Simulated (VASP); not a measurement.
Sc4Ga7 (a cell with a defect): single point with PBE

Sc4Ga7 (a cell with a defect):

```
Ga Sc
1.0
    -2.10219    3.35842    4.01853
     8.40874    0.00000    0.00000
     2.10219    3.35842   -4.01853
Ga Sc
7 4
Direct
  0.21540 0.04617 0.86943
  0.76642 0.38040 0.14381
  0.37525 0.40041 0.73432
  0.23479 0.61993 0.85827
  0.62599 0.59992 0.26772
  0.78575 0.95418 0.13265
  0.50055 0.00014 0.50114
  0.81372 0.29972 0.69906
  0.20262 0.24819 0.29531
  0.79860 0.75215 0.70673
  0.18753 0.70065 0.30300
```

```
Program             : VASP 6.6.1
Task                : single point
Functional          : PBE
Potentials or basis : VASP PAW PBE potentials, release 64 (Ga_d, Sc_sv)
Cutoff              : 520 eV
k mesh              : 3 × 2 × 3
Occupations         : fermi-dirac, width 0.1 eV
Spin                : no spin polarisation
```

```yaml
Pressure: -4.4 GPa
Largest_force: 0.034 eV/Å
Band_gap_on_the_k_mesh: none (metal or under the smearing width)
```

Forces in eV/Å, atoms in the order of the input:
```
Ga  -0.026  0.018  0.014
Ga  -0.024  0.001  0.003
Ga   0.010 -0.025  0.012
Ga   0.024 -0.002 -0.003
Ga  -0.009  0.024 -0.012
Ga   0.026 -0.018 -0.014
Ga   0.000  0.000 -0.001
Sc   0.000 -0.004 -0.005
Sc   0.009 -0.007  0.002
Sc  -0.009  0.008 -0.001
Sc  -0.001  0.004  0.005
```

Stress tensor (GPa, compression positive):
```
-3.27  0.24 -0.42
 0.24 -3.78  0.33
-0.42  0.33 -6.28
```

Levels at points of the mesh, in eV from the Fermi level:
```
           k point  band 63  band 64  band 65  band 66  band 67  band 68  band 69  band 70  band 71  band 72
(0.00, 0.00, 0.00)    -1.29    -1.18    -1.13    -0.87    -0.48    -0.40    -0.40     0.24     0.60     1.38
(0.00, 0.50, 0.00)    -1.39    -1.21    -1.11    -0.95    -0.70    -0.49    -0.34     0.68     0.70     1.27
```

Wall time 3 min on 1 thread of Intel(R) Xeon(R) 6975P-C (Granite Rapids), with other jobs on the host, peak memory 0.4 GiB.

Caveat: the k mesh is coarse (spacing up to 0.42 Å⁻¹), so the values aren't converged.
